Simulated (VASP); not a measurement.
# Cs7Sr8F24 (a cell with a defect) in VASP: single point with PBEsol

Aim: the single point of Cs7Sr8F24 (a cell with a defect) with PBEsol.

Everything below comes from runs of VASP 6.6.1. Logs are shortened: lines on timing, memory, paths and dates and some standing lists are left out, and cuts for length are marked.

### Step 1. The cell of the first run

The cell holds a defect, 39 atoms: a = 9.474 Å, b = 9.474 Å, c = 9.474 Å, α = 90.00°, β = 90.00°, γ = 90.00°.

### Step 2. Single point, PBEsol

File INCAR:

```
PREC = Accurate
ENCUT = 520
EDIFF = 1E-6
ISMEAR = -1
SIGMA = 0.01
LREAL = Auto
LASPH = True
NELM = 100
ALGO = Normal
ISIF = 2
LWAVE = False
LCHARG = False
GGA = PS
NELECT = 312.0
NBANDS = 180
```

File KPOINTS:

```
Automatic mesh
0
Gamma
  1 1 1
  0.25 0.25 0.25
```

File POSCAR:

```
Cs7Sr8F24
1.0
    9.4744433505      0.0000000000      0.0000000000
    0.0000000000      9.4744433505      0.0000000000
    0.0000000000      0.0000000000      9.4744433505
Cs Sr F
7 8 24
Direct
    0.0144909359      0.0084475670      0.0000799509
   -0.0091344933      0.0039187371      0.4998724814
    0.0088446160      0.5096112035     -0.0000399196
   -0.0079045141      0.4807790234      0.5000027243
    0.5041904175     -0.0027252148      0.0000286483
    0.4927972737     -0.0132609928      0.4999687388
    0.5150247954      0.5089603770     -0.0000740273
    0.2524147567      0.2521166616      0.2506737984
    0.2523677453      0.2521070892      0.7493479019
    0.2503099307      0.7482446392      0.2516764077
    0.2503562054      0.7482609955      0.7484598507
    0.7476399298      0.2498714412      0.2492482494
    0.7476079929      0.2498699288      0.7507287958
    0.7525644334      0.7492252026      0.2522472802
    0.7526053336      0.7492479001      0.7477950206
    0.0000574257      0.2274889700      0.2686432417
    0.2641872895      0.0003260394      0.2156023029
    0.2172804908      0.2724298746     -0.0000037290
    0.0000224122      0.2277121025      0.7311675301
    0.2640071881      0.0003056427      0.7844485582
    0.2623005736      0.2053631393      0.4999909738
    0.0013658402      0.7789057843      0.2192842923
    0.2052553581      0.5001112665      0.2681965380
    0.2708858001      0.7117840958      0.0000865228
    0.0013739294      0.7783240186      0.7812622204
    0.2053982944      0.5001068489      0.7318279829
    0.2330881960      0.7930291464      0.5000755667
    0.4997700089      0.2602726763      0.2045434611
    0.7275191111     -0.0003505070      0.2852386801
    0.7760796551      0.2113742966     -0.0000123301
    0.4997396626      0.2601195231      0.7953900281
    0.7275953792     -0.0003937525      0.7148453119
    0.7582596948      0.2646692651      0.4999944993
    0.5012479936      0.7550079696      0.2519246779
    0.7720321474      0.4995463489      0.2138303519
    0.7335791065      0.7709403621      0.0000698699
    0.5012708076      0.7548194854      0.7486335968
    0.7716967141      0.4995268013      0.7864143164
    0.8013787717      0.7315095366      0.5000538640
```

Potentials or basis: VASP PAW PBE potentials, release 64 (Cs_sv, Sr_sv, F).

Run with:

```bash
> cat potpaw_PBE.64/Cs_sv/POTCAR potpaw_PBE.64/Sr_sv/POTCAR potpaw_PBE.64/F/POTCAR > POTCAR
> mpirun -np 1 vasp_std > vasp.out
```

OUTCAR:

```text
PREC = Accurate
   ENCUT = 520
   EDIFF = 1E-6
   ISMEAR = -1
   LREAL = Auto
   LASPH = True
   NELM = 100
   ISIF = 2
   GGA = PS
   NELECT = 312.0

 ion  position               nearest neighbor table
   1  0.014  0.008  0.000-   8 4.01   9 4.01  10 4.09  11 4.09  12 4.15  13 4.15
   2  0.991  0.004  0.500-  12 4.05  13 4.05  14 4.05  15 4.05   8 4.15
   3  0.009  0.510  1.000-  11 4.00  10 4.00  15 4.09  14 4.09   9 4.11   8 4.11
   4  0.992  0.481  0.500-  12 3.97  13 3.97   9 4.04   8 4.04  14 4.14  15 4.14
   5  0.504  0.997  0.000-  12 4.08  13 4.08  14 4.10  15 4.10  11 4.13  10 4.13   8 4.14   9 4.14

   6  0.493  0.987  0.500-  10 3.99  11 3.99  14 4.08  15 4.08   8 4.13   9 4.13
   7  0.515  0.509  1.000-  15 3.99  14 4.00  13 4.06  12 4.06  11 4.14  10 4.14
   8  0.252  0.252  0.251-  28 2.39  23 2.40  21 2.41  18 2.41  16 2.41  17 2.41   1 4.01   4 4.04
                             3 4.11   6 4.13   5 4.14   2 4.15  12 4.69  10 4.70   9 4.72   9 4.75
   9  0.252  0.252  0.749-  31 2.39  26 2.40  21 2.41  18 2.41  19 2.41  20 2.41   1 4.01   4 4.04
                             3 4.11   6 4.13   5 4.14  13 4.69  11 4.70   8 4.72   8 4.75  11 4.77
  10  0.250  0.748  0.252-  34 2.38  23 2.39  22 2.40  27 2.40  17 2.42  24 2.42   6 3.99   3 4.00
                             1 4.09   5 4.13   7 4.14   8 4.70  11 4.71  14 4.72  14 4.76  11 4.77
  11  0.250  0.748  0.748-  37 2.38  26 2.39  25 2.40  27 2.40  20 2.42  24 2.42   6 3.99   3 4.00
                             1 4.09   5 4.13   7 4.14   9 4.70  10 4.71  15 4.72  15 4.76  10 4.77
  12  0.748  0.250  0.249-  33 2.38  28 2.39  35 2.40  29 2.40  30 2.40  16 2.41   4 3.97   2 4.05
                             7 4.06   5 4.08   1 4.15   8 4.69  13 4.72  14 4.73  14 4.74  13 4.75
  13  0.748  0.250  0.751-  33 2.38  31 2.39  38 2.40  32 2.40  30 2.40  19 2.41   4 3.97   2 4.05
                             7 4.06   5 4.08   1 4.15   9 4.69  12 4.72  15 4.73  15 4.74  12 4.75
  14  0.753  0.749  0.252-  34 2.38  22 2.39  39 2.40  35 2.40  36 2.40  29 2.40   7 4.00   2 4.05
                             6 4.08   3 4.09   5 4.10   4 4.14  15 4.70  10 4.72  12 4.73  12 4.74
  15  0.753  0.749  0.748-  37 2.38  25 2.39  39 2.40  38 2.40  32 2.40  36 2.41   7 3.99   2 4.05
                             6 4.08   3 4.09   5 4.10   4 4.14  14 4.70  11 4.72  13 4.73  13 4.74
  16  0.000  0.227  0.269-  12 2.41   8 2.41
  17  0.264  0.000  0.216-   8 2.41  10 2.42
  18  0.217  0.272  1.000-   9 2.41   8 2.41
  19  0.000  0.228  0.731-  13 2.41   9 2.41
  20  0.264  0.000  0.784-   9 2.41  11 2.42
  21  0.262  0.205  0.500-   8 2.41   9 2.41
[... 16 lines left out ...]
  38  0.772  0.500  0.786-  13 2.40  15 2.40
  39  0.801  0.732  0.500-  15 2.40  14 2.40

  LATTYP: Found a simple cubic cell.
 ALAT       =     9.4744433505

  Lattice vectors:

 A1 = (   9.4744433505,   0.0000000000,   0.0000000000)
 A2 = (   0.0000000000,   9.4744433505,   0.0000000000)
 A3 = (   0.0000000000,   0.0000000000,   9.4744433505)

Analysis of symmetry for initial positions (statically):
=====================================================================
 Subroutine PRICEL returns:
 Original cell was already a primitive cell.

 Routine SETGRP: Setting up the symmetry group for a
 simple cubic supercell.

 Subroutine GETGRP returns: Found  1 space group operations
 (whereof  1 operations were pure point group operations)
 out of a pool of 48 trial point group operations.

The static configuration has the point symmetry C_1 .

Analysis of symmetry for dynamics (positions and initial velocities):
=====================================================================
 Subroutine PRICEL returns:
 Original cell was already a primitive cell.

 Routine SETGRP: Setting up the symmetry group for a
 simple cubic supercell.

 Subroutine GETGRP returns: Found  1 space group operations
 (whereof  1 operations were pure point group operations)
 out of a pool of 48 trial point group operations.

The dynamic configuration has the point symmetry C_1 .

 Subroutine INISYM returns: Found  1 space group operations
 (whereof  1 operations are pure point group operations),
 and found     1 'primitive' translations

----------------------------------------------------------------------------------------

                                     Primitive cell

  volume of cell :     850.4741

  direct lattice vectors                    reciprocal lattice vectors
     9.474443350  0.000000000  0.000000000     0.105547098  0.000000000  0.000000000
     0.000000000  9.474443350  0.000000000     0.000000000  0.105547098  0.000000000
     0.000000000  0.000000000  9.474443350     0.000000000  0.000000000  0.105547098

  length of vectors
     9.474443350  9.474443350  9.474443350     0.105547098  0.105547098  0.105547098

  position of ions in fractional coordinates (direct lattice)
     0.014490936  0.008447567  0.000079951
     0.990865507  0.003918737  0.499872481
     0.008844616  0.509611204  0.999960080
     0.992095486  0.480779023  0.500002724
     0.504190417  0.997274785  0.000028648
     0.492797274  0.986739007  0.499968739
[... 31 lines left out ...]
     0.771696714  0.499526801  0.786414316
     0.801378772  0.731509537  0.500053864

  ion indices of the primitive-cell ions
   primitive index   ion index
                 1           1
                 2           2
                 3           3
                 4           4
                 5           5
                 6           6
[... 31 lines left out ...]
                38          38
                39          39

----------------------------------------------------------------------------------------

 KPOINTS: Automatic mesh

Automatic generation of k-mesh.
 Grid dimensions read from file:
 generate k-points for:    1    1    1

 Generating k-lattice:

  Cartesian coordinates                     Fractional coordinates (reciprocal lattice)
     0.105547098  0.000000000  0.000000000     1.000000000  0.000000000  0.000000000
     0.000000000  0.105547098  0.000000000     0.000000000  1.000000000  0.000000000
     0.000000000  0.000000000  0.105547098     0.000000000  0.000000000  1.000000000

  Length of vectors
     0.105547098  0.105547098  0.105547098

  Shift w.r.t. Gamma in fractional coordinates (k-lattice)
     0.250000000  0.250000000  0.250000000

 Subroutine IBZKPT returns following result:
 ===========================================

 Found      4 irreducible k-points:

 Following reciprocal coordinates:
            Coordinates               Weight
  0.250000  0.250000  0.250000      2.000000
 -0.250000  0.250000  0.250000      2.000000
 -0.250000 -0.250000  0.250000      2.000000
  0.250000 -0.250000  0.250000      2.000000
   k-points           NKPTS =      4   k-points in BZ     NKDIM =      4   number of bands    NBANDS=    180
   number of dos      NEDOS =    301   number of ions     NIONS =     39
   total plane-waves  NPLWV = 343000
   dimension x,y,z NGX =    70 NGY =   70 NGZ =   70
   dimension x,y,z NGXF=   140 NGYF=  140 NGZF=  140
   ions per type =               7   8  24
   NGX,Y,Z   is equivalent  to a cutoff of  12.28, 12.28, 12.28 a.u.
   NGXF,Y,Z  is equivalent  to a cutoff of  24.57, 24.57, 24.57 a.u.
 SYSTEM =  unknown system
   PREC   = accura    normal or accurate (medium, high low for compatibility)
   ISTART =      0    job   : 0-new  1-cont  2-samecut
   ICHARG =      2    charge: 1-file 2-atom 10-const
   ISPIN  =      1    spin polarized calculation?
   LNONCOLLINEAR =      F non collinear calculations
   LSORBIT =      F    spin-orbit coupling
   LASPH  =      T    aspherical Exc in radial PAW
   ENCUT  =  520.0 eV  38.22 Ry    6.18 a.u.  17.62 17.62 17.62*2*pi/ulx,y,z
   NELM   =    100;   NELMIN=  2; NELMDL= -5     # of ELM steps
   EDIFF  = 0.1E-05   stopping-criterion for ELM
   LREAL  =      T    real-space projection
   EDIFFG = 0.1E-04   stopping-criterion for IOM
   NSW    =      0    number of steps for IOM
[... 5 lines left out ...]
   TEBEG  =    0.0;   TEEND  =   0.0 temperature during run
   PSTRESS=    0.0 pullay stress
   NELECT =     312.0000    total number of electrons
   NUPDOWN=      -1.0000    fix difference up-down
   EMIN   =  10.00;   EMAX   =-10.00  energy-range for DOS
   EFERMI =   0.00;   METHOD = LEGACY
   ISMEAR =    -1;   SIGMA  =   0.01  broadening in eV -4-tet -1-fermi 0-gaus
   EFERMI_NEDOS =   21; number of points for ismear=-14 and -15
   IALGO  =     38    algorithm
   IMIX   =      4    mixing-type and parameters
     AMIX     =   0.40;   BMIX     =  1.00
     AMIX_MAG =   1.60;   BMIX_MAG =  1.00
  volume/ion in A,a.u.               =      21.81       147.16
  Fermi-wavevector in a.u.,A,eV,Ry     =   1.171942  2.214649 18.686884  1.373447
  Thomas-Fermi vector in A             =   2.308378
   LORBIT       =      0    0 simple, 1 ext, 2 COOP (PROOUT), +10 PAW based schemes
   GGA     = PS    functional components
   LHFCALC =     F    Hartree Fock is set to
   AEXX    =    0.0000 exact exchange contribution
   IVDW    =     0    specifies the selected vdW correction
   LEPSILON=     F    determine dielectric tensor
   LRPA    =     F    only Hartree local field effects (RPA)
 non-spin polarized calculation
  energy-cutoff  :      520.00
  volume of cell :      850.47
 maximum number of plane-waves:     22913
 NGX is ok and might be reduce to    70
   NGX = 35   NGY = 35   NGZ = 35

 number of electron     311.9999905 magnetization

 Free energy of the ion-electron system (eV)
  ---------------------------------------------------
  ext. energy  EPLUGINS =         0.00000000
  ---------------------------------------------------
  free energy    TOTEN  =      -201.43600215 eV

  energy without entropy =     -201.43600215  energy(sigma->0) =     -201.43600215

 E-fermi :  -2.2144     XC(G=0):  -8.5322

 val. band max:       -2.5356240592   @ k =   0.2500   0.2500   0.2500
 cond. band min:       4.2627450666   @ k =  -0.2500   0.2500   0.2500
 fundamental gap:      6.7983691258
 Fermi energy:        -2.2143695601

 k-point     1 :       0.2500    0.2500    0.2500
  band No.  band energies     occupation
      1     -32.5675      2.00000
      2     -32.5610      2.00000
      3     -32.5551      2.00000
      4     -32.5485      2.00000
      5     -32.5477      2.00000
      6     -32.5411      2.00000
[... 160 lines left out ...]
    167       6.0763      0.00000
    168       6.1212      0.00000
[... 511 lines left out ...]
    167       6.0670      0.00000
    168       6.1176      0.00000
 [bands above 168 left out]

------------------------ aborting loop because EDIFF is reached ----------------------------------------

  FORCE on cell =-STRESS in cart. coord.  units (eV):
  Direction    XX          YY          ZZ          XY          YZ          ZX
  --------------------------------------------------------------------------------------
  -------------------------------------------------------------------------------------
  Total        3.2074369      1.4209749      1.6059038      0.0810311     -0.0045648     -0.0060844
  in kB        6.0423739      2.6769229      3.0253037      0.1526515     -0.0085995     -0.0114621
  external PRESSURE =       3.9148668 kB  Pullay stress =       0.0000000 kB

 VOLUME and BASIS-vectors are now :
 -----------------------------------------------------------------------------
  energy-cutoff  :      520.00
  volume of cell :      850.47
      direct lattice vectors                 reciprocal lattice vectors
     9.474443350  0.000000000  0.000000000     0.105547098  0.000000000  0.000000000
     0.000000000  9.474443350  0.000000000     0.000000000  0.105547098  0.000000000
     0.000000000  0.000000000  9.474443350     0.000000000  0.000000000  0.105547098

 POSITION                                       TOTAL-FORCE (eV/Angst)
 -----------------------------------------------------------------------------------
      0.13729      0.08004      0.00076        -0.005457     -0.003207     -0.000682
      9.38790      0.03713      4.73601        -0.005233     -0.002039      0.000694
      0.08380      4.82828      9.47407        -0.001201      0.000997     -0.000102
      9.39955      4.55511      4.73725        -0.002228      0.004048      0.000284
      4.77692      9.44862      0.00027         0.001982     -0.002989     -0.000329
      4.66898      9.34880      4.73693         0.003195      0.000547      0.000404
[... 31 lines left out ...]
      7.31140      4.73274      7.45084        -0.002355      0.000644     -0.009707
      7.59262      6.93065      4.73773        -0.026846      0.006708     -0.000887
 -----------------------------------------------------------------------------------
    total drift:                                0.007144      0.003639      0.004312

  FREE ENERGIE OF THE ION-ELECTRON SYSTEM (eV)
  ---------------------------------------------------
  free  energy   TOTEN  =      -201.4360021488 eV

  energy  without entropy=     -201.4360021488  energy(sigma->0) =     -201.43600215
```

Wall time 12 min (1 thread of Intel Xeon 6975P-C (Granite Rapids), shared host); peak memory 0.91 GiB.

What came out:

- Free energy: -201.4360 eV
- Largest force: 0.057 eV/Å

Forces on the atoms (eV/Å):
```
Cs  -0.005 -0.003 -0.001
Cs  -0.005 -0.002  0.001
Cs  -0.001  0.001  0.000
Cs  -0.002  0.004  0.000
Cs   0.002 -0.003  0.000
Cs   0.003  0.001  0.000
Cs  -0.002  0.003  0.000
Sr  -0.040 -0.031 -0.026
Sr  -0.040 -0.032  0.023
Sr  -0.014  0.033 -0.035
Sr  -0.016  0.030  0.035
Sr   0.028 -0.028 -0.015
Sr   0.029 -0.029  0.015
Sr   0.016  0.028 -0.020
Sr   0.015  0.025  0.026
F    0.000  0.015  0.003
F    0.015  0.002  0.013
F    0.023  0.008  0.001
F    0.000  0.013 -0.001
F    0.016  0.003 -0.013
F    0.011  0.026  0.000
F    0.002 -0.026  0.026
F    0.025 -0.001  0.003
F   -0.013  0.007  0.001
F    0.004 -0.027 -0.027
F    0.025 -0.001 -0.003
F    0.000 -0.016  0.000
F    0.000  0.005  0.025
F    0.014  0.001 -0.016
F   -0.027  0.022  0.000
F   -0.001  0.006 -0.025
F    0.014  0.002  0.015
F   -0.029  0.012 -0.001
F   -0.002 -0.027  0.019
F   -0.004 -0.001  0.008
F   -0.012  0.002 -0.002
F   -0.001 -0.027 -0.019
F   -0.002  0.001 -0.010
F   -0.027  0.007 -0.001
```

Caveat: the cell carries a net charge on a neutralising background, which shifts energy and pressure; the cell is charged against a uniform background, so pressure and absolute levels hang on convention; the PAW data sets were made with another functional, which shifts forces and pressure a little; spin-orbit coupling is left out, which moves the levels of the heavy elements.
